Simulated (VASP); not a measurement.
## Rb3Cd: relaxation of cell and atoms with PBEsol

Crystal: Rb3Cd.

```
Rb Cd
1.0
     6.31250    0.00000    0.00000
     0.00000    6.31250    0.00000
     0.00000    0.00000    6.31250
Rb Cd
3 1
Cartesian
  0.0000 3.1563 3.1563
  3.1563 0.0000 3.1563
  3.1563 3.1563 0.0000
  0.0000 0.0000 0.0000
```

```json
{
 "Program": "VASP 6.6.1",
 "Task": "relaxation of cell and atoms",
 "Functional": "PBEsol",
 "Potentials or basis": "VASP PAW PBE potentials, release 64 (Rb_sv, Cd)",
 "Cutoff": "600 eV",
 "k mesh": "7 × 7 × 7",
 "Occupations": "methfessel-paxton, width 0.02 eV",
 "Spin": "no spin polarisation",
 "Dipole correction": "no",
 "Further INCAR settings": "ALGO = Normal; EDIFF = 1e-06; IBRION = 2; EDIFFG = -0.01; NSW = 60; ISIF = 3"
}
```

```yaml
Relaxed_volume: 56.96 Å³/atom
Relaxed_cell: a = 6.108 Å, b = 6.108 Å, c = 6.108 Å, α = 90.00°, β = 90.00°, γ = 90.00°
Space_group_after_relaxing_to_0.1_Å: Pm-3m (No. 221)
Energy_gained_by_relaxing: 7.2 meV/atom
Ionic_steps: 4
Pressure_after_relaxing: 0.0 GPa
Band_gap_on_the_k_mesh: zero (an odd number of electrons rules out a gap without spin polarisation)
```

Step by step:
```csv
step,energy change (eV),largest force (eV/Å),pressure (GPa),volume (Å³)
1,0.0000,0.0000,-0.36,251.54
2,-0.0106,0.0000,-0.30,246.39
3,-0.0281,0.0000,-0.06,231.38
4,-0.0287,0.0000,0.02,227.83
```

Final structure:
```yaml
crystal:
  lattice:
    - [6.10757, 0.00000, 0.00000]
    - [0.00000, 6.10757, 0.00000]
    - [0.00000, 0.00000, 6.10757]
  atoms:
    - { symbol: Rb, position: [0.00000, 0.50000, 0.50000] }
    - { symbol: Rb, position: [0.50000, 0.00000, 0.50000] }
    - { symbol: Rb, position: [0.50000, 0.50000, 0.00000] }
    - { symbol: Cd, position: [0.00000, 0.00000, 0.00000] }
```

Levels at points of the mesh, in eV from the Fermi level:
```
           k point  band 15  band 16  band 17  band 18  band 19  band 20  band 21  band 22  band 23
(0.00, 0.00, 0.00)    -8.53    -8.53    -8.53    -3.75    -0.61     1.33     1.33     1.33     1.37
```

It took 2.9 min on 1 thread of AMD EPYC 9R45 96-Core Processor (Zen 5) (shared host), peak memory 0.41 GiB.

Caveat: the PAW data sets were made with another functional, which shifts forces and pressure a little.
